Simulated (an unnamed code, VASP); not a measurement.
# B26P27 (V_B) in two plane-wave programs

One calculation is typed for both programs; each brings its own data sets. How far apart do they land? Of the first pair: The structure shown is the start of the unnamed-code relaxation below; VASP solves that cell, so the two are compared at the walk's first step.

Method: plane waves, with VASP 6.6.1 beside it; r2SCAN, in the unnamed code.

**1. Starting point**

The cell holds 53 atoms: 26 B and 27 P. Its edges and angles: a = 9.767 Å, b = 9.767 Å, c = 9.767 Å, α = 60.0°, β = 60.0°, γ = 60.0°. It derives from BP (BP (F-43m)). Nearest the centre at fractional (0.667, 0.333, 0.667): P40 at 1.96 Å, P37 at 1.96 Å, P38 at 1.98 Å, P46 at 2.04 Å, B26 at 3.21 Å, B6 at 3.22 Å, B22 at 3.23 Å, B19 at 3.23 Å. The cell carries charge −3.

**2. The unnamed code: relaxation, r2SCAN**

The unnamed code runs on its PAW soft_1 files.

The two programs are compared at the cell with which this relaxation starts, whose forces are those of its first step.

The input, input.yaml:

```yaml
crystal:
  lattice:
    - [0.0, 6.90662457, 6.90662457]
    - [6.90662457, 0.0, 6.90662457]
    - [6.90662457, 6.90662457, 0.0]
  atoms:
    - { symbol: B, position: [0.0, 0.0, 0.0] }
    - { symbol: P, position: [0.25, 0.25, 0.25] }
    - { symbol: B, position: [0.0, 0.0, 0.33333333] }
    - { symbol: P, position: [0.25, 0.25, 0.58333333] }
    - { symbol: B, position: [0.0, 0.0, 0.66666667] }
    - { symbol: P, position: [0.25, 0.25, 0.91666667] }
    - { symbol: B, position: [0.0, 0.33333333, 0.0] }
    - { symbol: P, position: [0.25, 0.58333333, 0.25] }
    - { symbol: B, position: [0.0, 0.33333333, 0.33333333] }
    - { symbol: P, position: [0.25, 0.58333333, 0.58333333] }
    - { symbol: B, position: [0.0, 0.33333333, 0.66666667] }
    - { symbol: P, position: [0.25, 0.58333333, 0.91666667] }
    - { symbol: B, position: [0.0, 0.66666667, 0.0] }
    - { symbol: P, position: [0.25, 0.91666667, 0.25] }
    - { symbol: B, position: [0.0, 0.66666667, 0.33333333] }
    - { symbol: P, position: [0.25, 0.91666667, 0.58333333] }
    - { symbol: B, position: [0.0, 0.66666667, 0.66666667] }
    - { symbol: P, position: [0.25, 0.91666667, 0.91666667] }
    - { symbol: B, position: [0.33333333, 0.0, 0.0] }
    - { symbol: P, position: [0.58333333, 0.25, 0.25] }
    - { symbol: B, position: [0.33333333, 0.0, 0.33333333] }
    - { symbol: P, position: [0.58333333, 0.25, 0.58333333] }
    - { symbol: B, position: [0.33333333, 0.0, 0.66666667] }
    - { symbol: P, position: [0.58333333, 0.25, 0.91666667] }
    - { symbol: B, position: [0.33333333, 0.33333333, 0.0] }
    - { symbol: P, position: [0.58333333, 0.58333333, 0.25] }
    - { symbol: B, position: [0.33333333, 0.33333333, 0.33333333] }
    - { symbol: P, position: [0.58333333, 0.58333333, 0.58333333] }
    - { symbol: B, position: [0.33333333, 0.33333333, 0.66666667] }
    - { symbol: P, position: [0.58333333, 0.58333333, 0.91666667] }
    - { symbol: B, position: [0.33333333, 0.66666667, 0.0] }
    - { symbol: P, position: [0.58333333, 0.91666667, 0.25] }
    - { symbol: B, position: [0.33333333, 0.66666667, 0.33333333] }
    - { symbol: P, position: [0.58333333, 0.91666667, 0.58333333] }
    - { symbol: B, position: [0.33333333, 0.66666667, 0.66666667] }
    - { symbol: P, position: [0.58333333, 0.91666667, 0.91666667] }
    - { symbol: B, position: [0.66666667, 0.0, 0.0] }
    - { symbol: P, position: [0.91666667, 0.25, 0.25] }
    - { symbol: B, position: [0.66666667, 0.0, 0.33333333] }
    - { symbol: P, position: [0.91666667, 0.25, 0.58333333] }
    - { symbol: B, position: [0.66666667, 0.0, 0.66666667] }
    - { symbol: P, position: [0.91666667, 0.25, 0.91666667] }
    - { symbol: B, position: [0.66666667, 0.33333333, 0.0] }
    - { symbol: P, position: [0.91666667, 0.58333333, 0.25] }
    - { symbol: B, position: [0.66666667, 0.33333333, 0.33333333] }
    - { symbol: P, position: [0.91666667, 0.58333333, 0.58333333] }
    - { symbol: P, position: [0.91666667, 0.58333333, 0.91666667] }
    - { symbol: B, position: [0.66666667, 0.66666667, 0.0] }
    - { symbol: P, position: [0.91666667, 0.91666667, 0.25] }
    - { symbol: B, position: [0.66666667, 0.66666667, 0.33333333] }
    - { symbol: P, position: [0.91666667, 0.91666667, 0.58333333] }
    - { symbol: B, position: [0.66666667, 0.66666667, 0.66666667] }
    - { symbol: P, position: [0.91666667, 0.91666667, 0.91666667] }
  host:
    repeats: [3, 3, 3]
    atoms:
      - { symbol: B, position: [0.0, 0.0, 0.0] }
      - { symbol: P, position: [0.75, 0.75, 0.75] }
total_charge: -3
basis:
  ecutwfc: 500
  xc_grid: 2
hamiltonian:
  xc: r2scan
  pseudopotentials: { kind: paw, paw: { folder: soft_1 } }
kpoints:
  mp_grid: { grid: [2, 2, 2], shift: [0.5, 0.5, 0.5] }
magnetization:
  spin_polarized: true
  initial_magnetization: 2
  spin_locking: { lock_magnetization: hard }
scf:
  occupations: { method: fixed }
  max_iter: 100
output:
  forces: true
  charged_corrections:
    epsilon: 9.31
    static_epsilon: 9.42
    defect_position: [0.666667, 0.333333, 0.666667]
relax:
  f_tol: 0.02
  max_steps: 80
  random_displacement: { amplitude: 0.05, seed: 6618 }
checkpoint:
  write: "../qm3_M2.relax.run"
  compress: false
  write_wavefunctions: true
  write_every: 100000
```

On the command line:

```console
$ dft run input.yaml --threads 4 --pin off --max-ram 7536MiB --backend cpu --events-out ev --progress --plain --runs-dir out
```

Numbers of over 12 decimals in the logs are rounded to 6 here.

Output:

```text
Warning: This run holds its total moment fixed (magnetization.spin_locking.lock_magnetization: hard) and mixes its density by anderson or broyden (scf.mixing.algorithm, typed or taken by auto). Slabs with a fixed moment have converged under broyden above another state at the same moment, at the default mixing steps and at smaller ones, and under scf.lower_state_search: standard, light or off a state that such a mixer [...]
Engine: dft, aarch64-unknown-linux-gnu
Pseudopotentials: kind: paw
Pseudopotential: B, paw, valence charge 3, recommended cutoff 500 eV (meta_gga), soft_1/B.paw
Pseudopotential: P, paw, valence charge 5, recommended cutoff 500 eV (meta_gga), soft_1/P.paw
Functional definition: r2SCAN
  parameter k0 = 0.174
  parameter k1 = 0.065
  parameter a1 = 4.9479
  exchange = r2scan_x(k0 = k0, k1 = k1, a1 = a1)
  correlation = r2scan_c
Crystal: 53 atoms, lattice volume = 658.912 Å³
Basis set: ecut = 500 eV, 16625 PW (Γ), exchange–correlation on 144×144×144 points (8 copies of the dense FFT grid, shifted against one another)
Bands: 162, of which v1, the nominal top of the filled ones, is band 108 counted from 1 (107 counted from 0)
Symmetry: 1 space group operations
k-points: 4 of 8 (time reversal used)
Non-local potential: B, projectors of the file, l = 0: 2, l = 1: 2, l = 2: 1
Non-local potential: P, projectors of the file, l = 0: 2, l = 1: 2, l = 2: 1
PAW form: soft (Blöchl's): semilocal exchange-correlation on the pseudo side does not see the compensation charge
PAW frozen core: B, regenerated for the run's functional (the file was generated under x = pbe(κ = 0.804, μ = 0.219515), c = pbe(β = 0.066725))
PAW frozen core: P, regenerated for the run's functional (the file was generated under x = pbe(κ = 0.804, μ = 0.219515), c = pbe(β = 0.066725))
PAW one-centre angular grid: B, 302 points (default); XC on 223 of its mesh's 2233 points in the sphere
PAW one-centre angular grid: P, 302 points (default); XC on 160 Gauss nodes
Initial density: superposition of atomic densities (chi_scale 0.1, normalization cell)
Starting moments: Σ|m| = 2 μB on 53 of 53 sites
Initial wavefunctions: pseudopotential atomic-orbital guess
Functional: x = r2scan, c = r2scan; τ floored in thin density (d = 2e-4 eV/Å³)
SCF iter   1: F=—  HF=-24567.003716 eV  |F-HF|=—  |Δ(HF+E_count)|=         —  Δρ=3.82e-2 (↑3.78e-2 ↓3.82e-2)  dr2=4.15e1  dr2_τ=1.24e0  dr2_m=3.79e-2  M=2.000 μB ∫|m|=2.000 μB  β_m=1.20  ethr=3.10e-3  ⟨swp⟩=5.8  Hψ=4742  notcnv=0  defer=390
preconditioner: auto → Resta (q_TF=auto, 2.265 Å⁻¹)  ε∞=4.5  [insulator: Δε(μ)=0.033 eV  Ē_g=11.319 eV  n_scr=136 (ndim 8)  ℏωp=21.3 eV  f_vac=0.000  ε∞_Penn≈4.5]
spin=Collinear: Resta preconditioning applied to the charge; magnetization (m = ρ↑ − ρ↓) channel mixes plain (no charge-response kernel on spin).
SCF iter   2: F=—  HF=-24562.088718 eV  |F-HF|=—  |Δ(HF+E_count)|=    4.91e0  Δρ=2.63e-2 (↑2.62e-2 ↓2.63e-2)  dr2=1.84e1  dr2_τ=3.83e-2  dr2_m=8.08e-4  M=2.000 μB ∫|m|=2.008 μB  β_m=1.20  ethr=3.10e-3  ⟨swp⟩=2.0  Hψ=2020  notcnv=0  defer=396  κ⁻¹=1.0e0(r=1)
SCF iter   3: F=—  HF=-24559.561438 eV  |F-HF|=—  |Δ(HF+E_count)|=    2.53e0  Δρ=9.73e-3 (↑9.65e-3 ↓9.73e-3)  dr2=2.19e0  dr2_τ=8.74e-3  dr2_m=8.51e-4  M=2.000 μB ∫|m|=2.046 μB  β_m=1.20  ethr=3.10e-3  ⟨swp⟩=2.4  Hψ=1842  notcnv=0  defer=407  κ⁻¹=6.5e-2(r=2)
SCF iter   4: F=—  HF=-24559.507193 eV  |F-HF|=—  |Δ(HF+E_count)|=   5.42e-2  Δρ=4.85e-3 (↑4.85e-3 ↓4.82e-3)  dr2=6.29e-1  dr2_τ=1.87e-3  dr2_m=1.36e-4  M=2.000 μB ∫|m|=2.038 μB  β_m=1.20  ethr=1.01e-3  ⟨swp⟩=2.5  Hψ=1463  notcnv=0  defer=413  κ⁻¹=7.4e-3(r=3)
SCF iter   5: F=—  HF=-24559.483699 eV  |F-HF|=—  |Δ(HF+E_count)|=   2.35e-2  Δρ=9.44e-4 (↑9.44e-4 ↓9.06e-4)  dr2=1.40e-2  dr2_τ=4.19e-4  dr2_m=4.48e-4  M=2.000 μB ∫|m|=2.025 μB  β_m=1.20  ethr=2.91e-4  ⟨swp⟩=3.0  Hψ=2017  notcnv=0  defer=415  κ⁻¹=2.0e-4(r=4)
SCF iter   6: F=—  HF=-24559.488050 eV  |F-HF|=—  |Δ(HF+E_count)|=   4.35e-3  Δρ=6.87e-4 (↑6.40e-4 ↓6.87e-4)  dr2=8.25e-3  dr2_τ=1.29e-4  dr2_m=7.43e-5  M=2.000 μB ∫|m|=2.032 μB  β_m=1.20  ethr=6.49e-6  ⟨swp⟩=3.2  Hψ=1727  notcnv=0  defer=416  κ⁻¹=8.4e-5(r=5)
SCF iter   7: F=—  HF=-24559.490072 eV  |F-HF|=—  |Δ(HF+E_count)|=   2.02e-3  Δρ=3.88e-4 (↑3.88e-4 ↓3.78e-4)  dr2=2.63e-3  dr2_τ=5.21e-5  dr2_m=6.96e-6  M=2.000 μB ∫|m|=2.032 μB  β_m=1.20  ethr=3.82e-6  ⟨swp⟩=2.2  Hψ=1898  notcnv=0  defer=416  κ⁻¹=5.4e-5(r=6)
[...]
k-point 2 ↑: bands = [... 104 lower, 7.6006, 8.0248, 8.9138, 9.0238, 10.1939, 11.0109, 11.0819, 11.1251, ... 50 higher]
  k-point 3 ↓: bands = [... 104 lower, 7.6546, 8.3761, 9.1572, 9.3558, 10.2810, 11.0620, 11.1466, 11.1650, ... 50 higher]
--- Relaxed structure (7 steps of the walk, 6 accepted, 0 SCFs on fresh bases) ---
  F+E_penalty+E_count = -24560.76751776 eV   max|allowed force component| = 2.371e-3 eV/Å
  atoms:
    - { symbol: B, position: [0.00058458, -0.00107017, 1.3475327350850625e-5] }
    - { symbol: P, position: [0.249754, 0.249313, 0.249204] }
    - { symbol: B, position: [8.025402849892184e-5, -0.000685902, 0.333578] }
    - { symbol: P, position: [0.249485, 0.249689, 0.584105] }
    - { symbol: B, position: [0.000386012, 0.00125271, 0.665761] }
    - { symbol: P, position: [0.251938, 0.249208, 0.914676] }
    - { symbol: B, position: [0.00125961, 0.331157, 0.000719295] }
    - { symbol: P, position: [0.250263, 0.581757, 0.249716] }
    - { symbol: B, position: [-0.00115204, 0.331135, 0.337114] }
    - { symbol: P, position: [0.251301, 0.580830, 0.583418] }
    - { symbol: B, position: [0.00206835, 0.330271, 0.665388] }
    - { symbol: P, position: [0.251546, 0.581330, 0.915548] }
    - { symbol: B, position: [0.00119122, 0.664898, 0.000624949] }
    - { symbol: P, position: [0.250009, 0.915833, 0.249452] }
    - { symbol: B, position: [-4.010182283903374e-5, 0.665332, 0.333932] }
    - { symbol: P, position: [0.249786, 0.914848, 0.583506] }
    - { symbol: B, position: [0.000546137, 0.666006, 0.665857] }
    - { symbol: P, position: [0.250901, 0.915450, 0.915818] }
    - { symbol: B, position: [0.334121, -0.000709884, -0.000447684] }
    - { symbol: P, position: [0.584650, 0.249724, 0.248910] }
    - { symbol: B, position: [0.333882, -0.00125405, 0.333360] }
    - { symbol: P, position: [0.584484, 0.251156, 0.583953] }
    - { symbol: B, position: [0.333972, -0.000882781, 0.666019] }
    - { symbol: P, position: [0.587562, 0.248857, 0.914341] }
    - { symbol: B, position: [0.337636, 0.331082, -0.00161936] }
    - { symbol: P, position: [0.583962, 0.580835, 0.250742] }
    - { symbol: B, position: [0.333994, 0.331660, 0.333439] }
    - { symbol: P, position: [0.584442, 0.580444, 0.583735] }
    - { symbol: B, position: [0.336866, 0.329871, 0.663408] }
    - { symbol: P, position: [0.584204, 0.581527, 0.915562] }
    - { symbol: B, position: [0.334478, 0.665319, -0.000589802] }
    - { symbol: P, position: [0.584094, 0.914830, 0.249206] }
    - { symbol: B, position: [0.333904, 0.665358, 0.333349] }
    - { symbol: P, position: [0.584655, 0.914598, 0.584090] }
    - { symbol: B, position: [0.336268, 0.666211, 0.664510] }
    - { symbol: P, position: [0.584457, 0.916613, 0.914723] }
    - { symbol: B, position: [0.666256, 0.00118228, -1.0669048479516885e-5] }
    - { symbol: P, position: [0.915195, 0.249208, 0.251415] }
    - { symbol: B, position: [0.666546, -0.000881307, 0.333446] }
    - { symbol: P, position: [0.914962, 0.248939, 0.586955] }
    - { symbol: B, position: [0.664246, 0.00252333, 0.663728] }
    - { symbol: P, position: [0.916845, 0.249048, 0.916313] }
    - { symbol: B, position: [0.665878, 0.330222, 0.00155899] }
    - { symbol: P, position: [0.916119, 0.581375, 0.250937] }
    - { symbol: B, position: [0.663929, 0.329851, 0.336352] }
    - { symbol: P, position: [0.916124, 0.581586, 0.583644] }
    - { symbol: P, position: [0.916867, 0.582231, 0.916294] }
    - { symbol: B, position: [0.666389, 0.665998, -2.2833488655615852e-5] }
    - { symbol: P, position: [0.916365, 0.915435, 0.250373] }
    - { symbol: B, position: [0.665070, 0.666300, 0.335634] }
    - { symbol: P, position: [0.915231, 0.916640, 0.583916] }
    - { symbol: B, position: [0.664957, 0.667113, 0.664378] }
    - { symbol: P, position: [0.916740, 0.915572, 0.916245] }
```

The job ended after 9.1 min (4 threads of Arm Neoverse V1, shared host; peak memory 3.6 GiB).

**3. VASP: single point, r2SCAN, start cell, pair 1**

The same cell, functional and mesh now go to VASP, with its own data sets.

Lines of VASP's logs that name or quote its potential files are left out.

The input, INCAR:

```
SYSTEM = B26P27
PREC = Accurate
ENCUT = 460
EDIFF = 1E-06
NELM = 200
ISMEAR = 0
SIGMA = 0.01
LREAL = Auto
ALGO = Normal
METAGGA = R2SCAN
LASPH = .TRUE.
NELECT = 216
NBANDS = 145
ISPIN = 2
MAGMOM = 0.01 0.01 0.01 0.01 0.02 0.01 0 0.01 0.01 0.01 0 0.01 0.02 0.01 0.01 0.01 0.01 0.02 0.01 0.01 0.01 0.01 0.01 0.01 0.02 0.01 0.02 0.01 0 0.01 0.01 0 0.01 0.02 0.01 0.01 0.01 0.1 0.01 0.07 0.01 0.02 0.01 0.01 0 0.1 0.01 0 0.01 0.01 0.01 0.01 0.01
LORBIT = 11
LWAVE = .FALSE.
LCHARG = .FALSE.
ISIF = 2
ISYM = 0
NUPDOWN = 2
GGA_COMPAT = .FALSE.
LMIXTAU = .TRUE.
```

The input, POSCAR:

```
B26P27
1.0
    0.0000000000      6.9066245691      6.9066245691
    6.9066245691      0.0000000000      6.9066245691
    6.9066245691      6.9066245691      0.0000000000
B P
26 27
Direct
    0.0019951135      0.9956805963      0.0048412216
    0.9951174413      0.0037207756      0.3365648410
    0.9978780517      0.0028975804      0.6707065736
    0.9938233938      0.3343788962      0.0025990265
    0.9998760610      0.3309552991      0.3299148487
    0.9948749929      0.3370002925      0.6649839519
    0.9982812878      0.6620039144      0.0012733427
    0.0003773913      0.6722795562      0.3291504377
    0.0019817930      0.6604239820      0.6683316074
    0.3291678123      0.9992357338      0.9991241018
    0.3378369530      0.9949992938      0.3354521412
    0.3335669222      0.9969240401      0.6724954359
    0.3311005944      0.3359762033      0.9953029878
    0.3365115588      0.3359164780      0.3273672946
    0.3386409637      0.3290377198      0.6645367725
    0.3372892180      0.6620678385      0.0030967370
    0.3302096382      0.6647180477      0.3322646217
    0.3317329583      0.6671491919      0.6622763340
    0.6684635821      0.0044340039      0.9991327167
    0.6652872114      0.0062043332      0.3313527436
    0.6709443164      0.0008776357      0.6609226337
    0.6686742495      0.3283744436      0.9983585325
    0.6637245813      0.3290954181      0.3368291525
    0.6631908183      0.6652676650      0.9987981104
    0.6728267844      0.6639325700      0.3323681455
    0.6643610716      0.6623595150      0.6681458437
    0.2536911457      0.2445880014      0.2528622314
    0.2530852781      0.2440206476      0.5859947880
    0.2561910644      0.2488644754      0.9140643793
    0.2511774721      0.5871108903      0.2440241949
    0.2495068297      0.5824327006      0.5890493915
    0.2490281588      0.5823552388      0.9225715016
    0.2507546896      0.9191431265      0.2438851979
    0.2456746393      0.9139637513      0.5877685198
    0.2504103101      0.9167386958      0.9113205643
    0.5788107432      0.2552503734      0.2482001856
    0.5826144102      0.2485089471      0.5892977039
    0.5786252691      0.2516670021      0.9148077236
    0.5830506581      0.5806803251      0.2559945140
    0.5891204827      0.5791312326      0.5825828463
    0.5869727621      0.5857882471      0.9163183023
    0.5860196916      0.9140863148      0.2455578674
    0.5820209945      0.9120513844      0.5838663242
    0.5840565764      0.9130508596      0.9222740336
    0.9209078815      0.2442352242      0.2508788458
    0.9226129112      0.2482875655      0.5828220370
    0.9194594894      0.2478431371      0.9118902348
    0.9216197343      0.5793677447      0.2519211060
    0.9219217631      0.5840762676      0.5785661954
    0.9127520161      0.5834151632      0.9147273660
    0.9116031192      0.9167464420      0.2498138537
    0.9167276195      0.9107608843      0.5867276351
    0.9191049747      0.9140595289      0.9122984661
```

The input, KPOINTS:

```
Points of the shifted mesh
8
Reciprocal
 0.2500000000  0.2500000000  0.2500000000 1
 0.2500000000  0.2500000000  0.7500000000 1
 0.2500000000  0.7500000000  0.2500000000 1
 0.2500000000  0.7500000000  0.7500000000 1
 0.7500000000  0.2500000000  0.2500000000 1
 0.7500000000  0.2500000000  0.7500000000 1
 0.7500000000  0.7500000000  0.2500000000 1
 0.7500000000  0.7500000000  0.7500000000 1
```

Potentials, in the order of the species: B and P (PBE family, release 64).

On the command line:

```console
$ export OMP_NUM_THREADS=3
$ mpirun -np 1 vasp_std
```

Output:

```text
[banner, memory and clock lines left out]
running    1 mpi-ranks, on    1 nodes
[...]
Offloading initialized ...    1 GPUs detected
[...]
|                                                                             |
|               ----> ADVICE to this user running VASP <----                  |
|                                                                             |
|     You enforced a specific xc type in the INCAR file but a different       |
|     [... a line on the potential file left out ...]
|     I HOPE YOU KNOW WHAT YOU ARE DOING!                                     |
|                                                                             |

 LDA part: xc-table for (None), standard interpolation
 POSCAR, INCAR and KPOINTS ok, starting setup
[...]
entering main loop
       N       E                     dE             d eps       ncg     rms          rms(c)
DAV:   1     0.553049609439E+03    0.55305E+03   -0.90626E+04  4640   0.124E+03
DAV:   2    -0.413586285453E+03   -0.96664E+03   -0.91657E+03  5597   0.220E+02
DAV:   3    -0.479187116211E+03   -0.65601E+02   -0.64545E+02  5760   0.539E+01
DAV:   4    -0.480758939565E+03   -0.15718E+01   -0.15581E+01  5808   0.879E+00
DAV:   5    -0.480802384921E+03   -0.43445E-01   -0.43326E-01  5768   0.131E+00BRMIX: very serious problems
 the old and the new charge density differ
 old charge density:   213.00000 new  216.00000
    0.385E+01
DAV:   6    -0.431475283613E+03    0.49327E+02   -0.23593E+01  5368   0.106E+01    0.238E+01
DAV:   7    -0.430581301830E+03    0.89398E+00   -0.79491E+00  5912   0.566E+00    0.519E+00
DAV:   8    -0.430525817969E+03    0.55484E-01   -0.59328E-01  5520   0.193E+00    0.276E+00
DAV:   9    -0.430527559522E+03   -0.17416E-02   -0.57477E-02  5688   0.552E-01    0.173E+00
[...]
DAV:  15    -0.430532950062E+03   -0.51476E-05   -0.12093E-05  5648   0.885E-03    0.232E-02
DAV:  16    -0.430532946535E+03    0.35265E-05   -0.48777E-06  5096   0.666E-03    0.141E-02
DAV:  17    -0.430532945906E+03    0.62910E-06   -0.90493E-07  3112   0.256E-03
   1 F= -.43053295E+03 E0= -.43053285E+03  d E =-.201527E-03  mag=     2.0000
```

Parts of OUTCAR (step 3):

```text
  FREE ENERGIE OF THE ION-ELECTRON SYSTEM (eV)
  ---------------------------------------------------
  free  energy   TOTEN  =      -430.5329459063 eV

  energy  without entropy=     -430.5327443791  energy(sigma->0) =     -430.53284514

 magnetization (x)
# of ion       s       p       d       tot
------------------------------------------
    1        0.009   0.002   0.000   0.011
    2        0.005   0.001   0.000   0.007
    3        0.003   0.013   0.000   0.016
    4        0.007   0.004   0.000   0.010
    5        0.003   0.015   0.000   0.019
    6        0.003   0.000   0.000   0.004
    7        0.005   0.002   0.000   0.007
    8        0.004   0.003   0.000   0.007
    9        0.004   0.002   0.000   0.006
   10        0.003   0.001   0.000   0.004
   11        0.003   0.001   0.000   0.004
   12        0.003   0.001   0.000   0.004
   13        0.005   0.018   0.000   0.022
[...]
--------------------------------------------------
tot          0.220   0.631   0.000   0.851

[... 1 further part left out ...]
```

The cell is charged against a uniform background.

The run ends at a pressure of 1.24 GPa, with forces up to 1.8 eV/Å.

(Part 1 of 2 ends here.)

[Lines on the potential files, build, host, timing and source positions are cut from VASP's logs without a mark.]

[Logs are printed without paths, hosts, clocks, repeated set-up lines and the standing remarks that a program may print on its own settings, such as how far it seeks lower states.]

[Hosts, paths, dates, database ids (printed as entryN), source tags and the programs' standing remarks are cut or masked in the printed files.]

[VASP runs that did not converge can be left out without a line of their own.]
